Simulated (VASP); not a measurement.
# Sb3Au (Im-3m) in VASP: notebook

Sb3Au is run at these levels: r2SCAN+D3(BJ); tasks: single point.

All numbers are computed with VASP 6.6.1; they aren't measurements. Logs are shortened: lines on timing, memory, paths and dates and some standing lists are left out, and cuts for length are marked.

### Step 1. The cell of the first run

It takes space group Im-3m (No. 229, cubic). The conventional cell has a = 6.080 Å, b = 6.080 Å, c = 6.080 Å, α = 90.00°, β = 90.00°, γ = 90.00°. Sb (site symmetry 4/mmm) has 4 Sb at 3.04 Å and 2 Au at 3.04 Å within 4.0 Å. Within 4.0 Å of Au (site symmetry m-3m) lie 6 Sb at 3.04 Å.

### Step 2. Single point, r2SCAN+D3(BJ)

Input file POSCAR:

```
Sb3Au
1.0
   -3.0400000000      3.0400000000      3.0400000000
    3.0400000000     -3.0400000000      3.0400000000
    3.0400000000      3.0400000000     -3.0400000000
Sb Au
3 1
Direct
    0.0000000000      0.5000000000      0.5000000000
    0.5000000000      0.0000000000      0.5000000000
    0.5000000000      0.5000000000      0.0000000000
    0.0000000000      0.0000000000      0.0000000000
```

Input file INCAR.step1:

```
PREC = Accurate ; ENCUT = 520
ISMEAR = -1 ; SIGMA = 0.1
LREAL = False ; LASPH = True
NELM = 80 ; NBANDS = 21
GGA = PE ; ALGO = Normal
EDIFF = 1E-4 ; LWAVE = True
LCHARG = False
```

Input file INCAR.step2:

```
PREC = Accurate ; ENCUT = 520
EDIFF = 1E-6 ; ISMEAR = -1
SIGMA = 0.1 ; LREAL = False
LASPH = True ; NELM = 80
ALGO = Normal ; ISIF = 2
LWAVE = False ; LCHARG = True
METAGGA = R2SCAN ; LMIXTAU = True
IVDW = 12 ; VDW_S6 = 1.0
VDW_S8 = 0.78981345 ; VDW_A1 = 0.49484001
VDW_A2 = 5.73083694 ; LELF = True
LVHAR = True ; NBANDS = 21
ISTART = 1
```

Input file KPOINTS:

```
Automatic mesh
0
Gamma
  5 5 5
```

Potentials or basis: VASP PAW PBE potentials, release 64 (Sb, Au).

Launch:

```sh
cat potpaw_PBE.64/Sb/POTCAR potpaw_PBE.64/Au/POTCAR > POTCAR
cp INCAR.step1 INCAR
mpirun -np 1 vasp_std > vasp.out
cp INCAR.step2 INCAR
mpirun -np 1 vasp_std > vasp.out
```

OUTCAR:

```text
PREC = Accurate
   ENCUT = 520
   EDIFF = 1E-6
   ISMEAR = -1
   LREAL = False
   LASPH = True
   NELM = 80
   ISIF = 2
   METAGGA = R2SCAN
   IVDW = 12
   ISTART = 1
 IVDW          = 12

 ion  position               nearest neighbor table
   1  0.000  0.500  0.500-   2 3.04   3 3.04   4 3.04   4 3.04   3 3.04   2 3.04
   2  0.500  0.000  0.500-   1 3.04   3 3.04   4 3.04   3 3.04   4 3.04   1 3.04
   3  0.500  0.500  0.000-   1 3.04   2 3.04   4 3.04   2 3.04   1 3.04   4 3.04
   4  0.000  0.000  0.000-   1 3.04   2 3.04   3 3.04   1 3.04   2 3.04   3 3.04

  LATTYP: Found a body centered cubic cell.
 ALAT       =     6.0800000000

  Lattice vectors:

 A1 = (  -3.0400000000,   3.0400000000,   3.0400000000)
 A2 = (   3.0400000000,  -3.0400000000,   3.0400000000)
 A3 = (   3.0400000000,   3.0400000000,  -3.0400000000)

Analysis of symmetry for initial positions (statically):
=====================================================================
 Subroutine PRICEL returns:
 Original cell was already a primitive cell.

 Routine SETGRP: Setting up the symmetry group for a
 body centered cubic supercell.

 Subroutine GETGRP returns: Found 48 space group operations
 (whereof 48 operations were pure point group operations)
 out of a pool of 48 trial point group operations.

The static configuration has the point symmetry O_h .

Analysis of symmetry for dynamics (positions and initial velocities):
=====================================================================
 Subroutine PRICEL returns:
 Original cell was already a primitive cell.

 Routine SETGRP: Setting up the symmetry group for a
 body centered cubic supercell.

 Subroutine GETGRP returns: Found 48 space group operations
 (whereof 48 operations were pure point group operations)
 out of a pool of 48 trial point group operations.

The dynamic configuration has the point symmetry O_h .

 Subroutine INISYM returns: Found 48 space group operations
 (whereof 48 operations are pure point group operations),
 and found     1 'primitive' translations

----------------------------------------------------------------------------------------

                                     Primitive cell

  volume of cell :     112.3779

  direct lattice vectors                    reciprocal lattice vectors
    -3.040000000  3.040000000  3.040000000     0.000000000  0.164473684  0.164473684
     3.040000000 -3.040000000  3.040000000     0.164473684  0.000000000  0.164473684
     3.040000000  3.040000000 -3.040000000     0.164473684  0.164473684  0.000000000

  length of vectors
     5.265434455  5.265434455  5.265434455     0.232600915  0.232600915  0.232600915

  position of ions in fractional coordinates (direct lattice)
     0.000000000  0.500000000  0.500000000
     0.500000000  0.000000000  0.500000000
     0.500000000  0.500000000  0.000000000
     0.000000000  0.000000000  0.000000000

  ion indices of the primitive-cell ions
   primitive index   ion index
                 1           1
                 2           2
                 3           3
                 4           4

----------------------------------------------------------------------------------------

 KPOINTS: Automatic mesh

Automatic generation of k-mesh.
 Grid dimensions read from file:
 generate k-points for:    5    5    5

 Generating k-lattice:

  Cartesian coordinates                     Fractional coordinates (reciprocal lattice)
     0.000000000  0.032894737  0.032894737     0.200000000  0.000000000  0.000000000
     0.032894737  0.000000000  0.032894737     0.000000000  0.200000000  0.000000000
     0.032894737  0.032894737  0.000000000     0.000000000  0.000000000  0.200000000

  Length of vectors
     0.046520183  0.046520183  0.046520183

  Shift w.r.t. Gamma in fractional coordinates (k-lattice)
     0.000000000  0.000000000  0.000000000

 Subroutine IBZKPT returns following result:
 ===========================================

 Found     10 irreducible k-points:

 Following reciprocal coordinates:
            Coordinates               Weight
  0.000000  0.000000  0.000000      1.000000
  0.200000  0.000000  0.000000     12.000000
  0.400000  0.000000  0.000000     12.000000
  0.200000  0.200000  0.000000     24.000000
  0.400000  0.200000  0.000000     24.000000
  0.200000  0.200000  0.200000      8.000000
 -0.200000  0.200000  0.200000      6.000000
 -0.400000  0.400000  0.200000     24.000000
 -0.400000 -0.400000  0.200000      8.000000
 -0.400000  0.400000  0.400000      6.000000
   k-points           NKPTS =     10   k-points in BZ     NKDIM =     10   number of bands    NBANDS=     21
   number of dos      NEDOS =    301   number of ions     NIONS =      4
   total plane-waves  NPLWV =  64000
   dimension x,y,z NGX =    40 NGY =   40 NGZ =   40
   dimension x,y,z NGXF=    80 NGYF=   80 NGZF=   80
   ions per type =               3   1
   NGX,Y,Z   is equivalent  to a cutoff of  12.63, 12.63, 12.63 a.u.
   NGXF,Y,Z  is equivalent  to a cutoff of  25.26, 25.26, 25.26 a.u.
 SYSTEM =  unknown system
   PREC   = accura    normal or accurate (medium, high low for compatibility)
   ISTART =      1    job   : 0-new  1-cont  2-samecut
   ICHARG =      0    charge: 1-file 2-atom 10-const
   ISPIN  =      1    spin polarized calculation?
   LNONCOLLINEAR =      F non collinear calculations
   LSORBIT =      F    spin-orbit coupling
   LASPH  =      T    aspherical Exc in radial PAW
   ENCUT  =  520.0 eV  38.22 Ry    6.18 a.u.   9.79  9.79  9.79*2*pi/ulx,y,z
   NELM   =     80;   NELMIN=  2; NELMDL=  0     # of ELM steps
   EDIFF  = 0.1E-05   stopping-criterion for ELM
   LREAL  =      F    real-space projection
[... 7 lines left out ...]
   TEBEG  =    0.0;   TEEND  =   0.0 temperature during run
   PSTRESS=    0.0 pullay stress
   NELECT =      26.0000    total number of electrons
   NUPDOWN=      -1.0000    fix difference up-down
   EMIN   =  10.00;   EMAX   =-10.00  energy-range for DOS
   EFERMI =   0.00;   METHOD = LEGACY
   ISMEAR =    -1;   SIGMA  =   0.10  broadening in eV -4-tet -1-fermi 0-gaus
   EFERMI_NEDOS =   21; number of points for ismear=-14 and -15
   IALGO  =     38    algorithm
   IMIX   =      4    mixing-type and parameters
     AMIX     =   0.40;   BMIX     =  1.00
     AMIX_MAG =   1.60;   BMIX_MAG =  1.00
  volume/ion in A,a.u.               =      28.09       189.59
  Fermi-wavevector in a.u.,A,eV,Ry     =   1.005015  1.899202 13.742623  1.010054
  Thomas-Fermi vector in A             =   2.137667
   LORBIT       =      0    0 simple, 1 ext, 2 COOP (PROOUT), +10 PAW based schemes
   METAGGA = R2SCAN    functional components
   LHFCALC =     F    Hartree Fock is set to
   AEXX    =    0.0000 exact exchange contribution
   IVDW    =    12    specifies the selected vdW correction
   LEPSILON=     F    determine dielectric tensor
   LRPA    =     F    only Hartree local field effects (RPA)
 non-spin polarized calculation
  energy-cutoff  :      520.00
  volume of cell :      112.38
 maximum number of plane-waves:      3043
   NGX = 19   NGY = 19   NGZ = 19

 number of electron      26.0000003 magnetization

 Free energy of the ion-electron system (eV)
  ---------------------------------------------------
  ext. energy  EPLUGINS =         0.00000000
  ---------------------------------------------------
  free energy    TOTEN  =      -127.41638734 eV

  energy without entropy =     -127.36102556  energy(sigma->0) =     -127.38870645

 E-fermi :   6.4336     XC(G=0): -10.4327

 val. band max:        6.3465211754   @ k =   0.2000   0.0000   0.0000
 cond. band min:       6.8501496156   @ k =   0.2000   0.2000   0.0000
 fundamental gap:      0.5036284402
 Fermi energy:         6.4335767218

 k-point     1 :       0.0000    0.0000    0.0000
  band No.  band energies     occupation
      1      -5.7602      2.00000
      2      -1.0078      2.00000
      3      -1.0078      2.00000
      4       2.4916      2.00000
      5       2.4916      2.00000
      6       2.4916      2.00000
[... 13 lines left out ...]
     20      11.9263      0.00000
     21      11.9263      0.00000

 k-point     2 :       0.2000    0.0000    0.0000
  band No.  band energies     occupation
      1      -5.4634      2.00000
      2      -1.7669      2.00000
      3      -1.1604      2.00000
      4       2.0814      2.00000
      5       2.2089      2.00000
      6       2.4288      2.00000
[... 13 lines left out ...]
     20      12.0395      0.00000
     21      12.4197      0.00000

 k-point     3 :       0.4000    0.0000    0.0000
  band No.  band energies     occupation
      1      -4.6475      2.00000
      2      -3.1314      2.00000
      3      -1.3599      2.00000
      4       1.5395      2.00000
      5       1.7335      2.00000
      6       1.8397      2.00000
[... 13 lines left out ...]
     20      13.0848      0.00000
     21      13.2309      0.00000

 k-point     4 :       0.2000    0.2000    0.0000
  band No.  band energies     occupation
      1      -4.8987      2.00000
      2      -2.6200      2.00000
      3      -1.6032      2.00000
      4       1.7003      2.00000
      5       2.0470      2.00000
      6       2.2530      2.00000
[... 13 lines left out ...]
     20      13.2023      0.00000
     21      13.4855      0.00000

 k-point     5 :       0.4000    0.2000    0.0000
  band No.  band energies     occupation
      1      -4.1092      2.00000
      2      -3.5326      2.00000
      3      -1.9121      2.00000
      4       1.5517      2.00000
      5       1.7917      2.00000
      6       2.1451      2.00000
[... 13 lines left out ...]
     20      12.5093      0.00000
     21      13.7629      0.00000

 k-point     6 :       0.2000    0.2000    0.2000
  band No.  band energies     occupation
      1      -4.0893      2.00000
      2      -2.8622      2.00000
      3      -2.8622      2.00000
      4       1.2002      2.00000
      5       1.8298      2.00000
      6       1.8298      2.00000
[... 13 lines left out ...]
     20      11.6961      0.00000
     21      12.6428      0.00000

 k-point     7 :      -0.2000    0.2000    0.2000
  band No.  band energies     occupation
      1      -5.1883      2.00000
      2      -2.4417      2.00000
      3      -0.8350      2.00000
      4       1.7391      2.00000
      5       1.9100      2.00000
      6       1.9100      2.00000
[... 13 lines left out ...]
     20      13.0354      0.00000
     21      13.0354      0.00000

 k-point     8 :      -0.4000    0.4000    0.2000
  band No.  band energies     occupation
      1      -4.4586      2.00000
      2      -3.3263      2.00000
      3      -1.2328      2.00000
      4       1.6593      2.00000
      5       1.7039      2.00000
      6       2.0568      2.00000
[... 13 lines left out ...]
     20      12.8908      0.00000
     21      13.9595      0.00000

 k-point     9 :      -0.4000   -0.4000    0.2000
  band No.  band energies     occupation
      1      -3.8606      2.00000
      2      -3.8606      2.00000
      3      -1.4233      2.00000
      4       1.7944      2.00000
      5       1.7944      2.00000
      6       2.2503      2.00000
[... 13 lines left out ...]
     20      14.0415      0.00000
     21      14.0415      0.00000

 k-point    10 :      -0.4000    0.4000    0.4000
  band No.  band energies     occupation
      1      -4.0441      2.00000
      2      -3.6798      2.00000
      3      -0.8569      2.00000
      4       1.5167      2.00000
      5       1.5167      2.00000
      6       1.9187      2.00000
[... 13 lines left out ...]
     20      13.8228      0.00000
     21      13.8228      0.00000

------------------------ aborting loop because EDIFF is reached ----------------------------------------

 Edisp (eV)   -0.89738

 E8    (eV) :    -0.3265

  FORCE on cell =-STRESS in cart. coord.  units (eV):
  Direction    XX          YY          ZZ          XY          YZ          ZX
  --------------------------------------------------------------------------------------
  -------------------------------------------------------------------------------------
  Total      -4.10504    -4.10504    -4.10504     0.00000    -0.00000    -0.00000
  in kB     -58.52581   -58.52581   -58.52581     0.00000    -0.00000    -0.00000
  external pressure =      -58.53 kB  Pullay stress =        0.00 kB

 VOLUME and BASIS-vectors are now :
 -----------------------------------------------------------------------------
  energy-cutoff  :      520.00
  volume of cell :      112.38
      direct lattice vectors                 reciprocal lattice vectors
    -3.040000000  3.040000000  3.040000000     0.000000000  0.164473684  0.164473684
     3.040000000 -3.040000000  3.040000000     0.164473684  0.000000000  0.164473684
     3.040000000  3.040000000 -3.040000000     0.164473684  0.164473684  0.000000000

 POSITION                                       TOTAL-FORCE (eV/Angst)
 -----------------------------------------------------------------------------------
      3.04000      0.00000      0.00000         0.000000     -0.000000     -0.000000
      0.00000      3.04000      0.00000        -0.000000     -0.000000      0.000000
      0.00000      0.00000      3.04000         0.000000      0.000000      0.000000
      0.00000      0.00000      0.00000        -0.000000     -0.000000      0.000000
 -----------------------------------------------------------------------------------
    total drift:                               -0.000000      0.000000      0.000000

  FREE ENERGIE OF THE ION-ELECTRON SYSTEM (eV)
  ---------------------------------------------------
  free  energy   TOTEN  =      -128.3137720203 eV

  energy  without entropy=     -128.2584102420  energy(sigma->0) =     -128.28609113
```

It took 66 s on 1 thread of AMD EPYC 9R45 (Zen 5), shared host; peak memory 0.23 GiB.

Results:

```
Free energy                : -128.3138 eV
Pressure                   : -5.9 GPa
Band gap on the k mesh     : zero (band 13 reaches 7.95 eV, above the bottom of band 14 at 5.12 eV)
Dispersion energy per atom : -0.224 eV
```

Caveat: the PAW data sets were made with another functional, which shifts forces and pressure a little; spin-orbit coupling is left out, which moves the levels of the heavy elements; pairwise dispersion overbinds metals, which lowers pressure and volume.

(Continued in part 2 of 2.)
